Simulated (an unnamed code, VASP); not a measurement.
# InAs: VASP beside the unnamed code, part 2 of 2

Aim: how closely do two programs agree when they are given the same cell, functional and k mesh? The cell is taken from a series of runs on this material, whose earlier steps may have relaxed, scaled, displaced or heated it; both programs get it as it stands.

VASP 6.6.1 and the unnamed code.

So far: Starting point; the unnamed code: zone-centre phonons, PBEsol.

**3. VASP: zone-centre phonons, PBEsol**

Level of this step: PBEsol; plane waves and PAW (In_d, As) (VASP).

The same cell, functional, mesh and smearing now go to VASP, with its own data sets.

Lines of VASP's logs that name or quote its potential files are left out.

File INCAR:

```
SYSTEM = InAs
PREC = Accurate
ENCUT = 500
EDIFF = 1E-08
NELM = 120
ISMEAR = 1
SIGMA = 0.2
LREAL = .FALSE.
ALGO = Normal
GGA = PS
NBANDS = 15
LORBIT = 11
LWAVE = .FALSE.
LCHARG = .FALSE.
ISIF = 2
IBRION = 8
LASPH = .TRUE.
GGA_COMPAT = .FALSE.
KPAR = 2
```

File POSCAR:

```
InAs
1.0
    0.0000000000      3.0127947791      3.0127947791
    3.0127947791      0.0000000000      3.0127947791
    3.0127947791      3.0127947791      0.0000000000
In As
1 1
Direct
    0.0000000000      0.0000000000      0.0000000000
    0.2500000000      0.2500000000      0.2500000000
```

File KPOINTS:

```
Automatic mesh
0
Gamma
12 12 12
0 0 0
```

Potentials, in the order of the species: In_d and As (PBE family, release 64).

Launch:

```bash
$ mpirun -np 2 vasp_std
```

Numbers of over 12 decimals in the logs are rounded to 6 here.

Log:

```text
[banner, memory and clock lines left out]
running    2 mpi-ranks, on    1 nodes
 distrk:  each k-point on    1 cores,    2 groups
 distr:  one band on    1 cores,    1 groups

 POSCAR found type information on POSCAR InAs
 POSCAR found :  2 types and       2 ions
|                                                                             |
|               ----> ADVICE to this user running VASP <----                  |
|                                                                             |
|     You enforced a specific xc type in the INCAR file but a different       |
|     [... a line on the potential file left out ...]
|     I HOPE YOU KNOW WHAT YOU ARE DOING!                                     |
|                                                                             |

 LDA part: xc-table for (Slater+PW92), standard interpolation
 POSCAR, INCAR and KPOINTS ok, starting setup
 FFT: planning ... GRIDC
 FFT: planning ... GRID_SOFT
 FFT: planning ... GRID
 WAVECAR not read
 entering main loop
       N       E                     dE             d eps       ncg     rms          rms(c)
DAV:   1     0.110539433860E+03    0.11054E+03   -0.81924E+03  2174   0.127E+03
DAV:   2    -0.115897361864E+01   -0.11170E+03   -0.10759E+03  2342   0.298E+02
DAV:   3    -0.858475516207E+01   -0.74258E+01   -0.73860E+01  2741   0.783E+01
DAV:   4    -0.877306659193E+01   -0.18831E+00   -0.18824E+00  2654   0.139E+01
DAV:   5    -0.878145751432E+01   -0.83909E-02   -0.83908E-02  3206   0.245E+00    0.455E+00
DAV:   6    -0.851412451268E+01    0.26733E+00   -0.40178E-01  3378   0.122E+01    0.249E+00
DAV:   7    -0.848094743714E+01    0.33177E-01   -0.11494E-01  3005   0.358E+00    0.693E-01
DAV:   8    -0.847935791957E+01    0.15895E-02   -0.13439E-02  2851   0.142E+00    0.210E-01
DAV:   9    -0.847957742991E+01   -0.21951E-03   -0.90319E-04  2630   0.281E-01    0.118E-01
DAV:  10    -0.847964847947E+01   -0.71050E-04   -0.13781E-04  3302   0.182E-01    0.704E-02
DAV:  11    -0.847966679334E+01   -0.18314E-04   -0.58760E-05  2454   0.119E-01    0.544E-02
DAV:  12    -0.847966652599E+01    0.26735E-06   -0.67825E-06  2604   0.335E-02    0.759E-03
DAV:  13    -0.847966660441E+01   -0.78425E-07   -0.13356E-06  2811   0.646E-03    0.316E-03
DAV:  14    -0.847966650258E+01    0.10184E-06   -0.73407E-08  2638   0.266E-03    0.145E-03
DAV:  15    -0.847966654813E+01   -0.45555E-07   -0.30873E-09  2046   0.739E-04    0.493E-04
DAV:  16    -0.847966656680E+01   -0.18673E-07   -0.94683E-10  1542   0.273E-04    0.135E-04
DAV:  17    -0.847966657081E+01   -0.40029E-08   -0.71525E-10  1360   0.207E-04
   1 F= -.84796666E+01 E0= -.84798019E+01  d E =0.406026E-03
 Linear response reoptimize wavefunctions to high precision
DAV:   1    -0.847966657246E+01   -0.16528E-08   -0.13050E-10  1612   0.149E-04
DAV:   2    -0.847966657249E+01   -0.27512E-10   -0.46882E-11  1276   0.640E-05
 Linear response DOF=           2
 Linear response progress:
  Degree of freedom:   1/  2
       N       E                     dE             d eps       ncg     rms          rms(c)
RMM:   1    -0.233177258566E+00   -0.23318E+00   -0.88182E-02 11337   0.491E+00
RMM:   2    -0.235714556177E+00   -0.25373E-02   -0.13454E-02 14242   0.105E+00    0.789E-02
RMM:   3    -0.235680143460E+00    0.34413E-04   -0.16000E-03 15403   0.325E-01    0.392E-02
RMM:   4    -0.235481779305E+00    0.19836E-03   -0.14693E-04 15859   0.111E-01    0.211E-02
RMM:   5    -0.235430664647E+00    0.51115E-04   -0.17709E-05 16390   0.407E-02    0.719E-03
RMM:   6    -0.235428760470E+00    0.19042E-05    0.79150E-06 16495   0.138E-02    0.195E-03
RMM:   7    -0.235439353505E+00   -0.10593E-04    0.70969E-06 16652   0.409E-03    0.739E-04
RMM:   8    -0.235438231974E+00    0.11215E-05    0.34942E-06 16631   0.173E-03    0.343E-04
RMM:   9    -0.235437938913E+00    0.29306E-06    0.20693E-06 17305   0.753E-04    0.619E-05
RMM:  10    -0.235438100326E+00   -0.16141E-06    0.10216E-06 17568   0.316E-04    0.420E-05
RMM:  11    -0.235438171832E+00   -0.71506E-07    0.65401E-07 17777   0.154E-04    0.213E-05
RMM:  12    -0.235438260046E+00   -0.88214E-07    0.31155E-07 16982   0.863E-05    0.456E-06
RMM:  13    -0.235438298406E+00   -0.38360E-07    0.19611E-07 16644   0.541E-05    0.683E-06
RMM:  14    -0.235438308140E+00   -0.97335E-08    0.78032E-08 17119   0.340E-05    0.852E-06
 first order change of Fermi-energy  -0.44275E-04
 force on displaced ion       1 direction 1 :  -7.813   0.000   0.000
 Linear response progress:
  Degree of freedom:   2/  2
       N       E                     dE             d eps       ncg     rms          rms(c)
RMM:   1    -0.467740939532E-01   -0.46774E-01    0.64071E-02 17182   0.157E+00
RMM:   2    -0.443596795300E-01    0.24144E-02    0.13094E-03 13287   0.583E-01    0.109E-01
RMM:   3    -0.450633747399E-01   -0.70370E-03   -0.18662E-03 15454   0.244E-01    0.477E-02
RMM:   4    -0.452802895756E-01   -0.21691E-03   -0.13997E-04 15665   0.801E-02    0.114E-02
RMM:   5    -0.453229242629E-01   -0.42635E-04   -0.16133E-05 16187   0.316E-02    0.523E-03
RMM:   6    -0.453082770000E-01    0.14647E-04   -0.16967E-06 15664   0.868E-03    0.149E-03
RMM:   7    -0.453071474011E-01    0.11296E-05   -0.20614E-07 17025   0.261E-03    0.103E-03
RMM:   8    -0.453077339684E-01   -0.58657E-06   -0.44268E-08 15639   0.112E-03    0.488E-04
RMM:   9    -0.453083366433E-01   -0.60267E-06    0.43071E-09 16343   0.387E-04    0.105E-04
RMM:  10    -0.453083830563E-01   -0.46413E-07    0.11316E-08 17508   0.145E-04    0.659E-05
RMM:  11    -0.453083797534E-01    0.33029E-08    0.11344E-09 16600   0.565E-05    0.106E-05
 first order change of Fermi-energy   0.30774E-03
 force on displaced ion       2 direction 1 :  -7.859  -0.000  -0.000
 Linear response finished
```

OUTCAR, selected parts (step 3):

```text
ion  position               nearest neighbor table
   1  0.000  0.000  0.000-   2 2.61   2 2.61   2 2.61   2 2.61
   2  0.250  0.250  0.250-   1 2.61   1 2.61   1 2.61   1 2.61

  LATTYP: Found a face centered cubic cell.
 ALAT       =     6.0255895582

 Subroutine GETGRP returns: Found 24 space group operations
 (whereof 24 operations were pure point group operations)

The static configuration has the point symmetry T_d .

 Found     72 irreducible k-points:

   k-points           NKPTS =     72   k-points in BZ     NKDIM =     72   number of bands    NBANDS=     15

   dimension x,y,z NGX =    32 NGY =   32 NGZ =   32
   dimension x,y,z NGXF=    64 NGYF=   64 NGZF=   64

   ENCUT  =  500.0 eV  36.75 Ry    6.06 a.u.   7.77  7.77  7.77*2*pi/ulx,y,z

   NELECT =      18.0000    total number of electrons

 k-points in reciprocal lattice and weights: Automatic mesh
   0.00000000  0.00000000  0.00000000       0.001
   0.08333333  0.00000000  0.00000000       0.005
   0.16666667  0.00000000  0.00000000       0.005
   0.25000000  0.00000000  0.00000000       0.005
   0.33333333  0.00000000  0.00000000       0.005
   0.41666667  0.00000000  0.00000000       0.005
   0.50000000  0.00000000  0.00000000       0.002
   0.08333333  0.08333333  0.00000000       0.003
   0.16666667  0.08333333  0.00000000       0.014
[...]
-0.33333333  0.50000000  0.16666667       0.007
  -0.25000000  0.50000000  0.25000000       0.003

 average (electrostatic) potential at core
       1 -96.3374       2 -49.4050

  Total        0.6574869      0.6574869      0.6574869      0.0000000      0.0000000     -0.0000000
  in kB       19.2601216     19.2601216     19.2601216      0.0000000      0.0000000     -0.0000000
  external PRESSURE =      19.2601216 kB  Pullay stress =       0.0000000 kB

  energy-cutoff  :      500.00
  volume of cell :       54.69
      direct lattice vectors                 reciprocal lattice vectors
     0.000000000  3.012794779  3.012794779    -0.165958864  0.165958864  0.165958864
     3.012794779  0.000000000  3.012794779     0.165958864 -0.165958864  0.165958864
     3.012794779  3.012794779  0.000000000     0.165958864  0.165958864 -0.165958864

 POSITION                                       TOTAL-FORCE (eV/Angst)
 -----------------------------------------------------------------------------------
      0.00000      0.00000      0.00000        -0.000000     -0.000000     -0.000000
      1.50640      1.50640      1.50640         0.000000      0.000000      0.000000
 -----------------------------------------------------------------------------------
    total drift:                               -0.000000     -0.000000     -0.000000

 Eigenvectors and eigenvalues of the dynamical matrix
 ----------------------------------------------------

   1 f  =    6.501392 THz    40.849448 2PiTHz  216.863082 cm-1    26.887583 meV
             X         Y         Z           dx          dy          dz
      0.000000  0.000000  0.000000    -0.627269    0.000000   -0.000000
      1.506397  1.506397  1.506397     0.778803   -0.000000   -0.000000

   2 f  =    6.501392 THz    40.849448 2PiTHz  216.863082 cm-1    26.887583 meV
             X         Y         Z           dx          dy          dz
      0.000000  0.000000  0.000000     0.000000    0.627269    0.000000
      1.506397  1.506397  1.506397    -0.000000   -0.778803    0.000000

   3 f  =    6.501392 THz    40.849448 2PiTHz  216.863082 cm-1    26.887583 meV
             X         Y         Z           dx          dy          dz
      0.000000  0.000000  0.000000     0.000000    0.000000   -0.627269
      1.506397  1.506397  1.506397     0.000000    0.000000    0.778803

   4 f/i=    0.009287 THz     0.058350 2PiTHz    0.309772 cm-1     0.038407 meV
             X         Y         Z           dx          dy          dz
      0.000000  0.000000  0.000000     0.778643   -0.015151   -0.004384
      1.506397  1.506397  1.506397     0.627140   -0.012203   -0.003531

   5 f/i=    0.009287 THz     0.058350 2PiTHz    0.309772 cm-1     0.038407 meV
             X         Y         Z           dx          dy          dz
      0.000000  0.000000  0.000000     0.010701    0.666482   -0.402767
      1.506397  1.506397  1.506397     0.008619    0.536803   -0.324400

   6 f/i=    0.009287 THz     0.058350 2PiTHz    0.309772 cm-1     0.038407 meV
             X         Y         Z           dx          dy          dz
      0.000000  0.000000  0.000000     0.011587    0.402624    0.666553
      1.506397  1.506397  1.506397     0.009333    0.324285    0.536860

 ELASTIC MODULI CONTR FROM IONIC RELAXATION (kBar)
 Direction    XX          YY          ZZ          XY          YZ          ZX
 --------------------------------------------------------------------------------
 XX          -0.0000      0.0000      0.0000     -0.0000      0.0000      0.0000
 YY           0.0000     -0.0000      0.0000     -0.0000     -0.0000      0.0000
 ZZ           0.0000      0.0000     -0.0000      0.0000     -0.0000      0.0000
 XY          -0.0000     -0.0000      0.0000   -268.9242      0.0000      0.0000
 YZ           0.0000     -0.0000     -0.0000      0.0000   -268.9242      0.0000
 ZX           0.0000      0.0000      0.0000      0.0000      0.0000   -268.9242
 --------------------------------------------------------------------------------
```

**4. Comparison**

Known differences besides the potentials themselves: VASP's run holds the zone centre alone; the data sets hold 28 valence electrons in the unnamed code (on its PAW soft_1 files) and 18 in VASP; the cutoff is 420 eV in the unnamed code and 500 eV in VASP; the unnamed code makes its cores anew for this functional, VASP keeps those of its PBE data sets. Total energies have different zeros and are not compared.

Both answers:

```csv
quantity,unnamed code,VASP,difference
optical mode 1 to 3 (cm⁻¹),216.6,216.9,-0.11 %
```

Modes are paired by rising frequency, not by their patterns, so a pair may set unlike modes beside each other; they are those without the splitting of longitudinal modes.

**5. Outcome**

| Property | Result |
| --- | --- |
| r.m.s. difference of the optical zone-centre modes, each program's sorted by frequency (zone-centre phonons, PBEsol) | 0.23 cm⁻¹ |

The r.m.s. difference of the optical zone-centre modes, each program's sorted by frequency is 0.23 cm⁻¹ (zone-centre phonons, PBEsol). The data sets hold unlike numbers of valence electrons (28 in the unnamed code and 18 in VASP), so part of the differences may come from the potentials. How closely two codes agree says nothing of how well the functional describes the real material.

[Lines on the potential files, build, host, timing and source positions are cut from VASP's logs without a mark.]

[Logs are printed without paths, hosts, clocks, repeated set-up lines and the standing remarks that a program may print on its own settings, such as how far it seeks lower states.]

[Hosts, paths, dates, database ids (printed as entryN), source tags and the programs' standing remarks are cut or masked in the printed files.]

[VASP runs that did not converge can be left out without a line of their own.]
